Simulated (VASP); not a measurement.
# ZrSe3 with PBEsol: from relaxation to properties, part 4 of 7

Wanted: the relaxed cell of ZrSe3 and its properties. The start is a cell from a database of measured crystal structures.

VASP 6.6.1; PBEsol; plane waves and PAW (Zr_sv, Se).

Still holding for the runs below: The gap is under twice the smearing width, so the edge states are partly filled and the run can't tell a small gap from a semimetal.

So far, gap on the k-mesh (eV): step 2 (full relaxation (PBEsol)) 0.0472; step 3 (second relaxation) 0.0471; step 6 (density of states (PBEsol)) 0.0474.

### Step 7. Vibrations at Γ (PBEsol)

Zone-centre modes test whether the atoms sit at a minimum within this cell. IBRION = 8 takes the force constants from linear response, which needs tightly converged orbitals.

Input file INCAR:

```
SYSTEM = ZrSe3
PREC = Accurate
ENCUT = 400
EDIFF = 1E-08
NELM = 100
ISMEAR = 1
SIGMA = 0.2
LREAL = .FALSE.
ALGO = Normal
GGA = PS
NBANDS = 38
LASPH = .TRUE.
LORBIT = 11
LWAVE = .FALSE.
LCHARG = .FALSE.
KPAR = 4
IBRION = 8
ISIF = 2
```

Input file POSCAR:

```
ZrSe3
1.0
    5.3770615944      0.0000000000      0.0014213596
    0.0000000000      3.7275229359      0.0000000000
   -1.2192525471      0.0000000000      9.3500413256
Zr Se
2 6
Direct
    0.2855363512      0.2500000000      0.6572400187
    0.7144636488      0.7500000000      0.3427599813
    0.7630953288      0.2500000000      0.5561064748
    0.2369046712      0.7500000000      0.4438935252
    0.4515399475      0.2500000000      0.1749016445
    0.5484600525      0.7500000000      0.8250983555
    0.8931627708      0.2500000000      0.1697331022
    0.1068372292      0.7500000000      0.8302668978
```

Input file KPOINTS:

```
Automatic mesh
0
Gamma
6 8 4
0 0 0
```

Potentials, in the order of the species: Zr_sv and Se (PBE family, release 64).

The run is started by

```console
$ mpirun -np 4 vasp_std
```

Log:

```text
[... set-up lines as in an earlier step ...]
 entering main loop
       N       E                     dE             d eps       ncg     rms          rms(c)
DAV:   1     0.406228867735E+03    0.40623E+03   -0.24723E+04  5392   0.117E+03
DAV:   2    -0.151302190645E+02   -0.42136E+03   -0.41009E+03  6498   0.304E+02
DAV:   3    -0.501334823088E+02   -0.35003E+02   -0.34560E+02  7738   0.764E+01
DAV:   4    -0.525236396555E+02   -0.23902E+01   -0.23854E+01  8424   0.165E+01
DAV:   5    -0.526163433253E+02   -0.92704E-01   -0.92692E-01  7248   0.247E+00    0.211E+01
DAV:   6    -0.501770911870E+02    0.24393E+01   -0.80373E+00  6266   0.117E+01    0.885E+00
DAV:   7    -0.499886550197E+02    0.18844E+00   -0.11461E+00  7968   0.430E+00    0.349E+00
DAV:   8    -0.499807509539E+02    0.79041E-02   -0.17499E-01  6472   0.177E+00    0.878E-01
DAV:   9    -0.499779235716E+02    0.28274E-02   -0.26860E-02  7138   0.742E-01    0.324E-01
DAV:  10    -0.499777468453E+02    0.17673E-03   -0.53350E-03  7092   0.349E-01    0.141E-01
DAV:  11    -0.499777627091E+02   -0.15864E-04   -0.65917E-04  6596   0.994E-02    0.584E-02
DAV:  12    -0.499777916792E+02   -0.28970E-04   -0.14183E-04  6884   0.575E-02    0.314E-02
DAV:  13    -0.499777888739E+02    0.28053E-05   -0.10003E-05  7548   0.173E-02    0.912E-03
DAV:  14    -0.499777914051E+02   -0.25312E-05   -0.50074E-06  6614   0.107E-02    0.412E-03
DAV:  15    -0.499777913868E+02    0.18301E-07   -0.51914E-07  7122   0.298E-03    0.144E-03
DAV:  16    -0.499777914567E+02   -0.69971E-07   -0.72558E-08  6020   0.121E-03    0.567E-04
DAV:  17    -0.499777914214E+02    0.35302E-07   -0.11824E-08  4250   0.577E-04    0.141E-04
DAV:  18    -0.499777914250E+02   -0.35670E-08   -0.28714E-09  3824   0.246E-04
   1 F= -.49977791E+02 E0= -.49978398E+02  d E =0.181871E-02
 Linear response reoptimize wavefunctions to high precision
DAV:   1    -0.499777914247E+02    0.31469E-09   -0.88500E-10  3824   0.124E-04
DAV:   2    -0.499777914247E+02    0.34561E-10   -0.31066E-10  3782   0.687E-05
 Linear response DOF=          12
 Linear response progress:
  Degree of freedom:   1/ 12
       N       E                     dE             d eps       ncg     rms          rms(c)
RMM:   1    -0.763786618564E+00   -0.76379E+00    0.28576E+00  6204   0.103E+01
RMM:   2    -0.712855888244E+00    0.50931E-01   -0.25794E-01  8539   0.204E+00    0.185E-01
RMM:   3    -0.715656195244E+00   -0.28003E-02   -0.53288E-02  9766   0.664E-01    0.667E-02
RMM:   4    -0.718510444033E+00   -0.28542E-02   -0.10250E-02 12849   0.215E-01    0.635E-02
RMM:   5    -0.718643670698E+00   -0.13323E-03   -0.46600E-04 13204   0.630E-02    0.337E-02
RMM:   6    -0.718493216952E+00    0.15045E-03   -0.18101E-04 12759   0.434E-02    0.146E-02
RMM:   7    -0.718460339994E+00    0.32877E-04   -0.72716E-05 13385   0.239E-02    0.294E-03
RMM:   8    -0.718496632597E+00   -0.36293E-04   -0.38058E-05 13934   0.153E-02    0.326E-03
RMM:   9    -0.718512439521E+00   -0.15807E-04   -0.18921E-05 13564   0.990E-03    0.850E-04
RMM:  10    -0.718523307171E+00   -0.10868E-04   -0.10876E-05 14430   0.666E-03    0.308E-04
RMM:  11    -0.718524872003E+00   -0.15648E-05   -0.75547E-06 14494   0.486E-03    0.261E-04
RMM:  12    -0.718529485135E+00   -0.46131E-05   -0.60918E-06 14320   0.386E-03    0.208E-04
RMM:  13    -0.718530315009E+00   -0.82987E-06   -0.46659E-06 14759   0.317E-03    0.209E-04
RMM:  14    -0.718527694968E+00    0.26200E-05   -0.36303E-06 13586   0.271E-03    0.298E-04
RMM:  15    -0.718531442779E+00   -0.37478E-05   -0.30399E-06 13562   0.235E-03    0.184E-04
RMM:  16    -0.718534802976E+00   -0.33602E-05   -0.26381E-06 13742   0.205E-03    0.111E-04
RMM:  17    -0.718536840678E+00   -0.20377E-05   -0.23261E-06 13913   0.178E-03    0.722E-05
RMM:  18    -0.718538905087E+00   -0.20644E-05   -0.17980E-06 13785   0.157E-03    0.292E-05
RMM:  19    -0.718540237730E+00   -0.13326E-05   -0.15532E-06 14124   0.138E-03    0.136E-05
RMM:  20    -0.718539857919E+00    0.37981E-06   -0.12077E-06 13965   0.123E-03    0.341E-05
RMM:  21    -0.718539984979E+00   -0.12706E-06   -0.10686E-06 14632   0.110E-03    0.493E-05
RMM:  22    -0.718540188847E+00   -0.20387E-06   -0.10284E-06 13986   0.994E-04    0.665E-05
RMM:  23    -0.718540268807E+00   -0.79960E-07   -0.75616E-07 14502   0.902E-04    0.815E-05
RMM:  24    -0.718540322892E+00   -0.54085E-07   -0.76146E-07 14481   0.824E-04    0.963E-05
RMM:  25    -0.718540252856E+00    0.70036E-07   -0.56675E-07 14126   0.756E-04    0.114E-04
RMM:  26    -0.718540202082E+00    0.50774E-07   -0.55030E-07 14359   0.697E-04    0.130E-04
RMM:  27    -0.718540202486E+00   -0.40445E-09   -0.42364E-07 14252   0.643E-04    0.142E-04
RMM:  28    -0.718540402073E+00   -0.19959E-06   -0.40214E-07 13564   0.599E-04    0.146E-04
RMM:  29    -0.718540633535E+00   -0.23146E-06   -0.37758E-07 13712   0.558E-04    0.148E-04
 first order change of Fermi-energy  -0.12267E-01
 force on displaced ion       1 direction 1 : -11.032   0.000  -0.070
 Linear response progress:
  Degree of freedom:   2/ 12
       N       E                     dE             d eps       ncg     rms          rms(c)
RMM:   1    -0.722287097186E+00   -0.72229E+00    0.30206E+00  8812   0.107E+01
RMM:   2    -0.666797413958E+00    0.55490E-01   -0.23834E-01 12100   0.210E+00    0.208E-01
RMM:   3    -0.669886684863E+00   -0.30893E-02   -0.51396E-02 13969   0.653E-01    0.740E-02
RMM:   4    -0.672732541374E+00   -0.28459E-02   -0.99053E-03 18357   0.216E-01    0.595E-02
RMM:   5    -0.672913997739E+00   -0.18146E-03   -0.42461E-04 18461   0.661E-02    0.209E-02
RMM:   6    -0.672810043029E+00    0.10395E-03   -0.11000E-04 19275   0.346E-02    0.801E-03
RMM:   7    -0.672781436040E+00    0.28607E-04   -0.18662E-05 19530   0.195E-02    0.140E-03
RMM:   8    -0.672802587921E+00   -0.21152E-04   -0.17797E-05 20018   0.114E-02    0.532E-04
RMM:   9    -0.672814189771E+00   -0.11602E-04   -0.17245E-05 20428   0.750E-03    0.346E-04
RMM:  10    -0.672815384317E+00   -0.11945E-05   -0.13357E-05 20544   0.548E-03    0.147E-04
RMM:  11    -0.672819714901E+00   -0.43306E-05   -0.11227E-05 20543   0.427E-03    0.219E-04
RMM:  12    -0.672821831538E+00   -0.21166E-05   -0.99862E-06 20972   0.343E-03    0.368E-05
RMM:  13    -0.672822856855E+00   -0.10253E-05   -0.90346E-06 20824   0.283E-03    0.489E-05
RMM:  14    -0.672821503386E+00    0.13535E-05   -0.80936E-06 20048   0.244E-03    0.145E-04
RMM:  15    -0.672822720808E+00   -0.12174E-05   -0.65877E-06 20169   0.212E-03    0.145E-04
RMM:  16    -0.672823061848E+00   -0.34104E-06   -0.57495E-06 20879   0.185E-03    0.170E-04
RMM:  17    -0.672823103401E+00   -0.41553E-07   -0.51397E-06 20797   0.163E-03    0.201E-04
[...]
RMM:  16    -0.808318807903E-01   -0.57311E-06   -0.59744E-07 16402   0.141E-04    0.423E-05
RMM:  17    -0.808321341478E-01   -0.25336E-06   -0.20973E-07 17160   0.102E-04    0.215E-05
RMM:  18    -0.808322347262E-01   -0.10058E-06   -0.13910E-07 18326   0.813E-05    0.327E-05
RMM:  19    -0.808323614201E-01   -0.12669E-06   -0.13364E-07 17447   0.796E-05    0.533E-05
RMM:  20    -0.808323859371E-01   -0.24517E-07   -0.89688E-08 19203   0.706E-05    0.576E-05
RMM:  21    -0.808323945570E-01   -0.86199E-08   -0.98839E-08 19159   0.676E-05    0.590E-05
 first order change of Fermi-energy   0.13668E-03
 force on displaced ion       5 direction 2 :   0.009  -2.863   0.008
 Linear response progress:
  Degree of freedom:   9/ 12
       N       E                     dE             d eps       ncg     rms          rms(c)
RMM:   1    -0.104586602153E+00   -0.10459E+00   -0.63835E-03 13325   0.958E-01
RMM:   2    -0.978549899299E-01    0.67316E-02   -0.82256E-03 10398   0.287E-01    0.125E-01
RMM:   3    -0.979750985933E-01   -0.12011E-03   -0.15569E-03 11410   0.961E-02    0.841E-02
RMM:   4    -0.980968972473E-01   -0.12180E-03   -0.21449E-04 12179   0.426E-02    0.205E-02
RMM:   5    -0.981446309045E-01   -0.47734E-04   -0.57885E-05 13154   0.193E-02    0.513E-03
RMM:   6    -0.981488693035E-01   -0.42384E-05   -0.12959E-05 13607   0.857E-03    0.331E-03
RMM:   7    -0.981519078755E-01   -0.30386E-05   -0.66047E-06 13495   0.486E-03    0.961E-04
RMM:   8    -0.981519841632E-01   -0.76288E-07   -0.67630E-06 14204   0.261E-03    0.352E-04
RMM:   9    -0.981528145572E-01   -0.83039E-06    0.41947E-06 14339   0.145E-03    0.199E-04
RMM:  10    -0.981530805754E-01   -0.26602E-06    0.59270E-08 14718   0.817E-04    0.105E-04
RMM:  11    -0.981532501062E-01   -0.16953E-06    0.97311E-07 14410   0.504E-04    0.463E-05
RMM:  12    -0.981532615601E-01   -0.11454E-07    0.18041E-07 14907   0.313E-04    0.273E-05
RMM:  13    -0.981533191183E-01   -0.57558E-07    0.25864E-07 14522   0.206E-04    0.183E-05
RMM:  14    -0.981534144852E-01   -0.95367E-07    0.18459E-07 13898   0.149E-04    0.113E-05
RMM:  15    -0.981534108576E-01    0.36276E-08    0.19135E-07 14355   0.115E-04    0.102E-05
RMM:  16    -0.981534470353E-01   -0.36178E-07    0.69320E-08 14175   0.957E-05    0.418E-06
RMM:  17    -0.981534698066E-01   -0.22771E-07    0.93076E-08 14461   0.838E-05    0.224E-06
RMM:  18    -0.981534640237E-01    0.57829E-08    0.15492E-08 14035   0.776E-05    0.373E-06
 first order change of Fermi-energy   0.13090E+00
 force on displaced ion       5 direction 3 :  -2.694   0.000  -3.980
 Linear response progress:
  Degree of freedom:  10/ 12
       N       E                     dE             d eps       ncg     rms          rms(c)
RMM:   1    -0.952453843653E-01   -0.95245E-01    0.11512E-03 13631   0.924E-01
RMM:   2    -0.871851892179E-01    0.80602E-02   -0.56825E-03 10343   0.277E-01    0.169E-01
RMM:   3    -0.874011935834E-01   -0.21600E-03   -0.94516E-04 11006   0.967E-02    0.944E-02
RMM:   4    -0.875748072118E-01   -0.17361E-03   -0.32786E-05 12275   0.439E-02    0.356E-02
RMM:   5    -0.876556551306E-01   -0.80848E-04    0.41278E-05 12615   0.227E-02    0.961E-03
RMM:   6    -0.876576285350E-01   -0.19734E-05    0.18236E-06 13360   0.108E-02    0.373E-03
RMM:   7    -0.876531411052E-01    0.44874E-05   -0.17491E-05 13537   0.553E-03    0.170E-03
RMM:   8    -0.876511495040E-01    0.19916E-05    0.33610E-06 14052   0.299E-03    0.528E-04
RMM:   9    -0.876523615835E-01   -0.12121E-05    0.56832E-06 14172   0.166E-03    0.178E-04
RMM:  10    -0.876528348507E-01   -0.47327E-06    0.64250E-06 14579   0.901E-04    0.109E-04
RMM:  11    -0.876530599899E-01   -0.22514E-06    0.23766E-06 14363   0.522E-04    0.574E-05
RMM:  12    -0.876531627456E-01   -0.10276E-06    0.18205E-06 14320   0.324E-04    0.293E-05
RMM:  13    -0.876531034343E-01    0.59311E-07    0.52481E-07 14376   0.204E-04    0.223E-05
RMM:  14    -0.876531423017E-01   -0.38867E-07    0.64451E-07 14394   0.140E-04    0.156E-05
RMM:  15    -0.876531674758E-01   -0.25174E-07   -0.19694E-07 14448   0.104E-04    0.521E-06
RMM:  16    -0.876531687310E-01   -0.12553E-08    0.93016E-08 14535   0.838E-05    0.413E-06
 first order change of Fermi-energy  -0.13111E+01
 force on displaced ion       7 direction 1 :  -8.971   0.000   2.968
 Linear response progress:
  Degree of freedom:  11/ 12
       N       E                     dE             d eps       ncg     rms          rms(c)
RMM:   1    -0.864738563059E-01   -0.86474E-01   -0.86224E-03 18730   0.953E-01
RMM:   2    -0.801820247149E-01    0.62918E-02   -0.98317E-03 14369   0.286E-01    0.878E-02
RMM:   3    -0.804466363468E-01   -0.26461E-03   -0.16804E-03 17200   0.912E-02    0.548E-02
RMM:   4    -0.807463446390E-01   -0.29971E-03   -0.25580E-04 15920   0.530E-02    0.744E-03
RMM:   5    -0.807244050188E-01    0.21940E-04   -0.76368E-05 18193   0.200E-02    0.508E-03
RMM:   6    -0.807353295978E-01   -0.10925E-04   -0.13883E-05 18327   0.918E-03    0.187E-03
RMM:   7    -0.807359675956E-01   -0.63800E-06   -0.20239E-05 19265   0.410E-03    0.876E-04
RMM:   8    -0.807401576764E-01   -0.41901E-05   -0.13374E-05 19152   0.236E-03    0.481E-04
RMM:   9    -0.807416626782E-01   -0.15050E-05   -0.73115E-06 19765   0.126E-03    0.140E-04
RMM:  10    -0.807418724416E-01   -0.20976E-06   -0.42113E-06 20114   0.700E-04    0.615E-05
RMM:  11    -0.807419540169E-01   -0.81575E-07   -0.31217E-06 20587   0.391E-04    0.650E-05
RMM:  12    -0.807421257644E-01   -0.17175E-06   -0.19096E-06 19780   0.250E-04    0.417E-05
RMM:  13    -0.807422531833E-01   -0.12742E-06   -0.11897E-06 19784   0.167E-04    0.209E-05
RMM:  14    -0.807423804584E-01   -0.12728E-06   -0.73038E-07 19342   0.125E-04    0.245E-06
RMM:  15    -0.807423957618E-01   -0.15303E-07   -0.40644E-07 20277   0.962E-05    0.281E-06
RMM:  16    -0.807424023282E-01   -0.65664E-08   -0.21155E-07 19848   0.819E-05    0.354E-06
RMM:  17    -0.807424051292E-01   -0.28010E-08   -0.10729E-07 19441   0.740E-05    0.457E-06
RMM:  18    -0.807423995783E-01    0.55510E-08   -0.42595E-08 18506   0.700E-05    0.689E-06
 first order change of Fermi-energy   0.19937E-03
 force on displaced ion       7 direction 2 :  -0.004  -2.655   0.006
 Linear response progress:
  Degree of freedom:  12/ 12
       N       E                     dE             d eps       ncg     rms          rms(c)
RMM:   1    -0.104651416168E+00   -0.10465E+00   -0.63356E-03 13333   0.955E-01
RMM:   2    -0.979299041243E-01    0.67215E-02   -0.80844E-03 10394   0.287E-01    0.125E-01
RMM:   3    -0.980346551021E-01   -0.10475E-03   -0.14113E-03 11339   0.947E-02    0.842E-02
RMM:   4    -0.981543985622E-01   -0.11974E-03   -0.22468E-04 12156   0.423E-02    0.212E-02
RMM:   5    -0.982010464458E-01   -0.46648E-04   -0.43182E-05 13100   0.196E-02    0.529E-03
RMM:   6    -0.982052092518E-01   -0.41628E-05    0.52837E-06 13628   0.878E-03    0.344E-03
RMM:   7    -0.982096771839E-01   -0.44679E-05    0.33639E-06 13505   0.497E-03    0.103E-03
RMM:   8    -0.982102658390E-01   -0.58866E-06   -0.23757E-06 14152   0.270E-03    0.357E-04
RMM:   9    -0.982112165077E-01   -0.95067E-06    0.68785E-06 14376   0.151E-03    0.207E-04
RMM:  10    -0.982116161675E-01   -0.39966E-06    0.69169E-07 14720   0.852E-04    0.113E-04
RMM:  11    -0.982118986344E-01   -0.28247E-06    0.21251E-06 14383   0.524E-04    0.496E-05
RMM:  12    -0.982119569834E-01   -0.58349E-07    0.72065E-07 14926   0.320E-04    0.317E-05
RMM:  13    -0.982120591123E-01   -0.10213E-06    0.50640E-07 14454   0.207E-04    0.216E-05
RMM:  14    -0.982121668544E-01   -0.10774E-06    0.37586E-07 13863   0.145E-04    0.907E-06
RMM:  15    -0.982121852161E-01   -0.18362E-07    0.34710E-07 14512   0.106E-04    0.847E-06
RMM:  16    -0.982122276746E-01   -0.42458E-07    0.17551E-07 14120   0.867E-05    0.364E-06
RMM:  17    -0.982122526236E-01   -0.24949E-07    0.21140E-07 14438   0.743E-05    0.133E-06
RMM:  18    -0.982122527436E-01   -0.12004E-09    0.87975E-08 14093   0.675E-05    0.371E-06
 first order change of Fermi-energy   0.44222E-01
 force on displaced ion       7 direction 3 :   2.973   0.000  -3.786
 Linear response finished
```

The job ended after 48 min (4 MPI ranks of AMD EPYC 7R32 (Zen 2), shared host; peak memory 3.8 GiB).

(Continued in part 5 of 7.)

[Lines on the potential files, build, host, timing and source positions are cut from VASP's logs without a mark.]

[Logs are printed without paths, hosts, clocks, repeated set-up lines and the standing remarks that a program may print on its own settings, such as how far it seeks lower states.]

[Hosts, paths, dates, database ids (printed as entryN), source tags and the programs' standing remarks are cut or masked in the printed files.]

[A measured line is paired with the nearest computed mode of its activity, which favours agreement.]

[In band tables of VASP the shares of atoms and orbitals are scaled to a sum of 1 inside the atoms' spheres.]
